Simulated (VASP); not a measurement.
# Te2Pd3 (P-4m2) in VASP: single point with PBE

Aim: the single point of Te2Pd3 with PBE.

Program: VASP 6.6.1. These are calculated values, not measurements. Logs are shortened: lines on timing, memory, paths and dates and some standing lists are left out, and cuts for length are marked.

### 1 The cell of the first run

The structure is tetragonal, space group P-4m2 (No. 115). The conventional cell has a = 3.983 Å, b = 3.983 Å, c = 6.627 Å, α = 90.00°, β = 90.00°, γ = 90.00°. Te (site symmetry 2mm) has 7 Pd at 2.73 to 2.82 Å within 3.6 Å. Within 3.6 Å of Pd (site symmetry -4m2) lie 4 Te at 2.73 Å and 4 Pd at 2.82 Å. Pd (site symmetry 2mm) has 5 Te at 2.77 to 2.82 Å and 2 Pd at 2.82 Å within 3.6 Å.

### 2 Single point, PBE

The input, POSCAR:

```
Te2Pd3
1.0
    3.9834830909      0.0000000000      0.0000000000
    0.0000000000      3.9834830909      0.0000000000
    0.0000000000      0.0000000000      6.6269094790
Te Pd
2 3
Direct
    0.5000000000      0.0000000000      0.2810838504
    0.0000000000      0.5000000000      0.7189161496
    0.0000000000      0.0000000000      0.0000000000
    0.5000000000      0.0000000000      0.6983447664
    0.0000000000      0.5000000000      0.3016552336
```

The input, INCAR.step1:

```
SYSTEM = Te2Pd3
ALGO     = Normal         ! electronic algorithm
EDIFF    = 1E-6           ! SCF threshold, eV
ENCUT    = 400            ! plane-wave cutoff, eV
GGA      = PE             ! functional
GGA_COMPAT= .False.      
ISIF     = 2              ! what is computed and relaxed
ISMEAR   = 0              ! smearing method
LASPH    = .True.         ! aspherical terms in the spheres
LCHARG   = .True.         ! write CHGCAR
LMAXMIX  = 4              ! l up to which the mixer works
LORBIT   = 11             ! projections on sites
LREAL    = .False.        ! projectors in reciprocal space
LWAVE    = .False.        ! write WAVECAR
NBANDS   = 29             ! bands
NEDOS    = 2001           ! points of the DOS
NELM     = 120            ! most SCF steps
PREC     = Accurate       ! precision mode
SIGMA    = 0.1            ! smearing width, eV
```

The input, KPOINTS.step1:

```
k-points
0
Gamma
  10 10 6
  0 0 0
```

The input, INCAR.step2:

```
SYSTEM = Te2Pd3
ALGO     = Normal         ! electronic algorithm
EDIFF    = 1E-6           ! SCF threshold, eV
ENCUT    = 400            ! plane-wave cutoff, eV
GGA      = PE             ! functional
GGA_COMPAT= .False.      
ICHARG   = 11             ! starting density
ISIF     = 2              ! what is computed and relaxed
ISMEAR   = -5             ! smearing method
LASPH    = .True.         ! aspherical terms in the spheres
LCHARG   = .False.        ! write CHGCAR
LMAXMIX  = 4              ! l up to which the mixer works
LORBIT   = 10             ! projections on sites
LREAL    = .False.        ! projectors in reciprocal space
LWAVE    = .False.        ! write WAVECAR
NBANDS   = 29             ! bands
NEDOS    = 1001           ! points of the DOS
NELM     = 120            ! most SCF steps
PREC     = Accurate       ! precision mode
SIGMA    = 0.1            ! smearing width, eV
```

The input, KPOINTS.step2:

```
k-points
0
Gamma
  15 15 9
  0 0 0
```

Potentials or basis: VASP PAW PBE potentials, release 64 (Te, Pd).

On the command line:

```
cat potpaw_PBE.64/Te/POTCAR potpaw_PBE.64/Pd/POTCAR > POTCAR
cp INCAR.step1 INCAR
cp KPOINTS.step1 KPOINTS
mpirun -np 1 vasp_std > vasp.out
cp INCAR.step2 INCAR
cp KPOINTS.step2 KPOINTS
mpirun -np 1 vasp_std > vasp.out
```

OUTCAR:

```text
SYSTEM = Te2Pd3
   EDIFF = 1E-6
   ENCUT = 400
   GGA = PE
   ICHARG = 11
   ISIF = 2
   ISMEAR = -5
   LASPH = .True.
   LORBIT = 10
   LREAL = .False.
   NELM = 120
   PREC = Accurate

 ion  position               nearest neighbor table
   1  0.500  0.000  0.281-   3 2.73   3 2.73   4 2.77   5 2.82   5 2.82   5 2.82   5 2.82
   2  0.000  0.500  0.719-   3 2.73   3 2.73   5 2.77   4 2.82   4 2.82   4 2.82   4 2.82
   3  0.000  0.000  0.000-   1 2.73   2 2.73   2 2.73   1 2.73   4 2.82   5 2.82   5 2.82   4 2.82

   4  0.500  0.000  0.698-   1 2.77   2 2.82   2 2.82   2 2.82   2 2.82   3 2.82   3 2.82
   5  0.000  0.500  0.302-   2 2.77   1 2.82   1 2.82   1 2.82   1 2.82   3 2.82   3 2.82

  LATTYP: Found a simple tetragonal cell.
 ALAT       =     3.9834830909
 C/A-ratio  =     1.6635967388

  Lattice vectors:

 A1 = (   3.9834830909,   0.0000000000,   0.0000000000)
 A2 = (   0.0000000000,   3.9834830909,   0.0000000000)
 A3 = (   0.0000000000,   0.0000000000,   6.6269094790)

Analysis of symmetry for initial positions (statically):
=====================================================================
 Subroutine PRICEL returns:
 Original cell was already a primitive cell.

 Routine SETGRP: Setting up the symmetry group for a
 simple tetragonal supercell.

 Subroutine GETGRP returns: Found  8 space group operations
 (whereof  8 operations were pure point group operations)
 out of a pool of 16 trial point group operations.

The static configuration has the point symmetry D_2d.

Analysis of symmetry for dynamics (positions and initial velocities):
=====================================================================
 Subroutine PRICEL returns:
 Original cell was already a primitive cell.

 Routine SETGRP: Setting up the symmetry group for a
 simple tetragonal supercell.

 Subroutine GETGRP returns: Found  8 space group operations
 (whereof  8 operations were pure point group operations)
 out of a pool of 16 trial point group operations.

The dynamic configuration has the point symmetry D_2d.

 Subroutine INISYM returns: Found  8 space group operations
 (whereof  8 operations are pure point group operations),
 and found     1 'primitive' translations

----------------------------------------------------------------------------------------

                                     Primitive cell

  volume of cell :     105.1567

  direct lattice vectors                    reciprocal lattice vectors
     3.983483091  0.000000000  0.000000000     0.251036587  0.000000000  0.000000000
     0.000000000  3.983483091  0.000000000     0.000000000  0.251036587  0.000000000
     0.000000000  0.000000000  6.626909479     0.000000000  0.000000000  0.150899903

  length of vectors
     3.983483091  3.983483091  6.626909479     0.251036587  0.251036587  0.150899903

  position of ions in fractional coordinates (direct lattice)
     0.500000000  0.000000000  0.281083850
     0.000000000  0.500000000  0.718916150
     0.000000000  0.000000000  0.000000000
     0.500000000  0.000000000  0.698344766
     0.000000000  0.500000000  0.301655234

  ion indices of the primitive-cell ions
   primitive index   ion index
                 1           1
                 2           2
                 3           3
                 4           4
                 5           5

----------------------------------------------------------------------------------------

 KPOINTS: k-points

Automatic generation of k-mesh.
 Grid dimensions read from file:
 generate k-points for:   15   15    9

 Generating k-lattice:

  Cartesian coordinates                     Fractional coordinates (reciprocal lattice)
     0.016735772  0.000000000  0.000000000     0.066666667  0.000000000  0.000000000
     0.000000000  0.016735772  0.000000000     0.000000000  0.066666667  0.000000000
     0.000000000  0.000000000  0.016766656     0.000000000  0.000000000  0.111111111

  Length of vectors
     0.016735772  0.016735772  0.016766656

  Shift w.r.t. Gamma in fractional coordinates (k-lattice)
     0.000000000  0.000000000  0.000000000

 TETIRR: Found   3013 inequivalent tetrahedra from    12150

 Subroutine IBZKPT returns following result:
 ===========================================

 Found    180 irreducible k-points:

 Following reciprocal coordinates:
            Coordinates               Weight
  0.000000  0.000000  0.000000      1.000000
  0.066667  0.000000  0.000000      4.000000
  0.133333  0.000000  0.000000      4.000000
  0.200000  0.000000  0.000000      4.000000
  0.266667  0.000000  0.000000      4.000000
  0.333333  0.000000  0.000000      4.000000
[... 16 lines left out ...]
  0.266667  0.200000  0.000000      8.000000
  0.333333  0.200000  0.000000      8.000000
 [... further k-points ...]
   k-points           NKPTS =    180   k-points in BZ     NKDIM =    180   number of bands    NBANDS=     29
   number of dos      NEDOS =   1001   number of ions     NIONS =      5
   total plane-waves  NPLWV =  37632
   dimension x,y,z NGX =    28 NGY =   28 NGZ =   48
   dimension x,y,z NGXF=    56 NGYF=   56 NGZF=   96
   ions per type =               2   3
   NGX,Y,Z   is equivalent  to a cutoff of  11.69, 11.69, 12.04 a.u.
   NGXF,Y,Z  is equivalent  to a cutoff of  23.37, 23.37, 24.08 a.u.
 SYSTEM =  Te2Pd3
   PREC   = accura    normal or accurate (medium, high low for compatibility)
   ISTART =      0    job   : 0-new  1-cont  2-samecut
   ICHARG =     11    charge: 1-file 2-atom 10-const
   ISPIN  =      1    spin polarized calculation?
   LNONCOLLINEAR =      F non collinear calculations
   LSORBIT =      F    spin-orbit coupling
   LASPH  =      T    aspherical Exc in radial PAW
   ENCUT  =  400.0 eV  29.40 Ry    5.42 a.u.   6.50  6.50 10.81*2*pi/ulx,y,z
   NELM   =    120;   NELMIN=  2; NELMDL=  0     # of ELM steps
   EDIFF  = 0.1E-05   stopping-criterion for ELM
   LREAL  =      F    real-space projection
   EDIFFG = 0.1E-04   stopping-criterion for IOM
   NSW    =      0    number of steps for IOM
   IBRION =     -1    ionic relax: 0-MD 1-quasi-New 2-CG
   NFREE  =      0    steps in history (QN), initial steepest desc. (CG)
   ISIF   =      2    stress and relaxation
   ISYM   =      2    0-nonsym 1-usesym 2-fastsym
   POTIM  = 0.5000    time-step for ionic-motion
   TEBEG  =    0.0;   TEEND  =   0.0 temperature during run
   PSTRESS=    0.0 pullay stress
   NELECT =      42.0000    total number of electrons
   NUPDOWN=      -1.0000    fix difference up-down
   EMIN   =  10.00;   EMAX   =-10.00  energy-range for DOS
   EFERMI =   0.00;   METHOD = LEGACY
   ISMEAR =    -5;   SIGMA  =   0.10  broadening in eV -4-tet -1-fermi 0-gaus
   EFERMI_NEDOS =   21; number of points for ismear=-14 and -15
   IALGO  =     38    algorithm
   IMIX   =      4    mixing-type and parameters
     AMIX     =   0.40;   BMIX     =  1.00
     AMIX_MAG =   1.60;   BMIX_MAG =  1.00
  volume/ion in A,a.u.               =      21.03       141.93
  Fermi-wavevector in a.u.,A,eV,Ry     =   1.205625  2.278301 19.776500  1.453532
  Thomas-Fermi vector in A             =   2.341316
   LORBIT       =     10    0 simple, 1 ext, 2 COOP (PROOUT), +10 PAW based schemes
   GGA     = PE    functional components
   LHFCALC =     F    Hartree Fock is set to
   AEXX    =    0.0000 exact exchange contribution
   IVDW    =     0    specifies the selected vdW correction
   LEPSILON=     F    determine dielectric tensor
   LRPA    =     F    only Hartree local field effects (RPA)
 non-spin polarized calculation
 Fermi weights with tetrahedron method with Bloechl corrections
  energy-cutoff  :      400.00
  volume of cell :      105.16
 maximum number of plane-waves:      1946
 NGX is ok and might be reduce to    28

 number of electron      41.9999988 magnetization

 Free energy of the ion-electron system (eV)
  ---------------------------------------------------
  ext. energy  EPLUGINS =         0.00000000
  ---------------------------------------------------
  free energy    TOTEN  =       -23.29478968 eV

  energy without entropy =      -23.29478968  energy(sigma->0) =      -23.29478968

 E-fermi :   8.3702     XC(G=0): -11.0969

 val. band max:        8.4073252329   @ k =   0.2667   0.0000   0.0000
 cond. band min:       8.3015980621   @ k =   0.2000   0.2000   0.3333
 fundamental gap:     -0.1057271708
 Fermi energy:         8.3702480436

 k-point     1 :       0.0000    0.0000    0.0000
  band No.  band energies     occupation
      1      -4.5192      2.00000
      2      -3.5308      2.00000
      3       2.9692      2.00000
      4       4.0185      2.00000
      5       4.0185      2.00000
      6       4.2676      2.00000
[... 21 lines left out ...]
     28      15.9908      0.00000
     29      15.9908      0.00000

 k-point     2 :       0.0667    0.0000    0.0000
  band No.  band energies     occupation
      1      -4.4889      2.00000
      2      -3.5136      2.00000
      3       2.9772      2.00000
      4       3.9538      2.00000
      5       3.9832      2.00000
      6       4.2763      2.00000
[... 21 lines left out ...]
     28      15.8689      0.00000
     29      16.0159      0.00000

 k-point     3 :       0.1333    0.0000    0.0000
  band No.  band energies     occupation
      1      -4.3997      2.00000
      2      -3.4649      2.00000
      3       2.9950      2.00000
      4       3.7618      2.00000
      5       3.8868      2.00000
      6       4.2663      2.00000
[... 638 lines left out ...]
      5       3.5015      2.00000
      6       3.8373      2.00000
[... 21 lines left out ...]
     28      15.0002      0.00000
     29      15.1018      0.00000

 k-point    24 :       0.3333    0.2000    0.0000
  band No.  band energies     occupation
      1      -3.7021      2.00000
      2      -3.2108      2.00000
      3       2.5373      2.00000
      4       3.1032      2.00000
      5       3.5363      2.00000
      6       3.7463      2.00000
[... 21 lines left out ...]
     28      15.2439      0.00000
     29      15.3163      0.00000

 [... further k-points ...]

------------------------ aborting loop because EDIFF is reached ----------------------------------------

  FORCE on cell =-STRESS in cart. coord.  units (eV):
  Direction    XX          YY          ZZ          XY          YZ          ZX
  --------------------------------------------------------------------------------------
  -------------------------------------------------------------------------------------
  Total       -0.1423544     -0.1423544     -0.2229452      0.0000000      0.0000000     -0.0000000
  in kB       -2.1689252     -2.1689252     -3.3968143      0.0000000      0.0000000     -0.0000000
  external PRESSURE =      -2.5782215 kB  Pullay stress =       0.0000000 kB

 VOLUME and BASIS-vectors are now :
 -----------------------------------------------------------------------------
  energy-cutoff  :      400.00
  volume of cell :      105.16
      direct lattice vectors                 reciprocal lattice vectors
     3.983483091  0.000000000  0.000000000     0.251036587  0.000000000  0.000000000
     0.000000000  3.983483091  0.000000000     0.000000000  0.251036587  0.000000000
     0.000000000  0.000000000  6.626909479     0.000000000  0.000000000  0.150899903

 POSITION                                       TOTAL-FORCE (eV/Angst)
 -----------------------------------------------------------------------------------
      1.99174      0.00000      1.86272         0.000000     -0.000000      0.016737
      0.00000      1.99174      4.76419        -0.000000     -0.000000     -0.016737
      0.00000      0.00000      0.00000        -0.000000     -0.000000      0.000000
      1.99174      0.00000      4.62787         0.000000      0.000000      0.006091
      0.00000      1.99174      1.99904         0.000000     -0.000000     -0.006091
 -----------------------------------------------------------------------------------
    total drift:                                0.000000      0.000000      0.000000

  FREE ENERGIE OF THE ION-ELECTRON SYSTEM (eV)
  ---------------------------------------------------
  free  energy   TOTEN  =       -23.2947896821 eV

  energy  without entropy=      -23.2947896821  energy(sigma->0) =      -23.29478968

 total charge

# of ion       s       p       d       tot
------------------------------------------
    1        1.376   1.837   0.089   3.301
    2        1.376   1.837   0.089   3.301
    3        0.427   0.439   8.591   9.457
    4        0.420   0.362   8.623   9.405
    5        0.420   0.362   8.623   9.405
--------------------------------------------------
tot          4.019   4.835  26.014  34.867
```

Wall time 2.5 min (1 thread of Intel Xeon 6975P-C (Granite Rapids), shared host); peak memory 0.4 GiB.

What came out:

* Valence electrons inside the program's atomic spheres: Te 3.30; Pd 9.46, 9.40 (each value once)

Levels at points of the mesh, in eV from the Fermi level:
```csv
k point,band 19,band 20,band 21,band 22,band 23,band 24
"(0.00, 0.00, 0.00)",-1.44,-1.44,0.26,0.36,0.36,1.67
```

Caveat: spin-orbit coupling is left out, which moves the levels of the heavy elements; tetrahedron occupations give inexact forces and stress in metals.
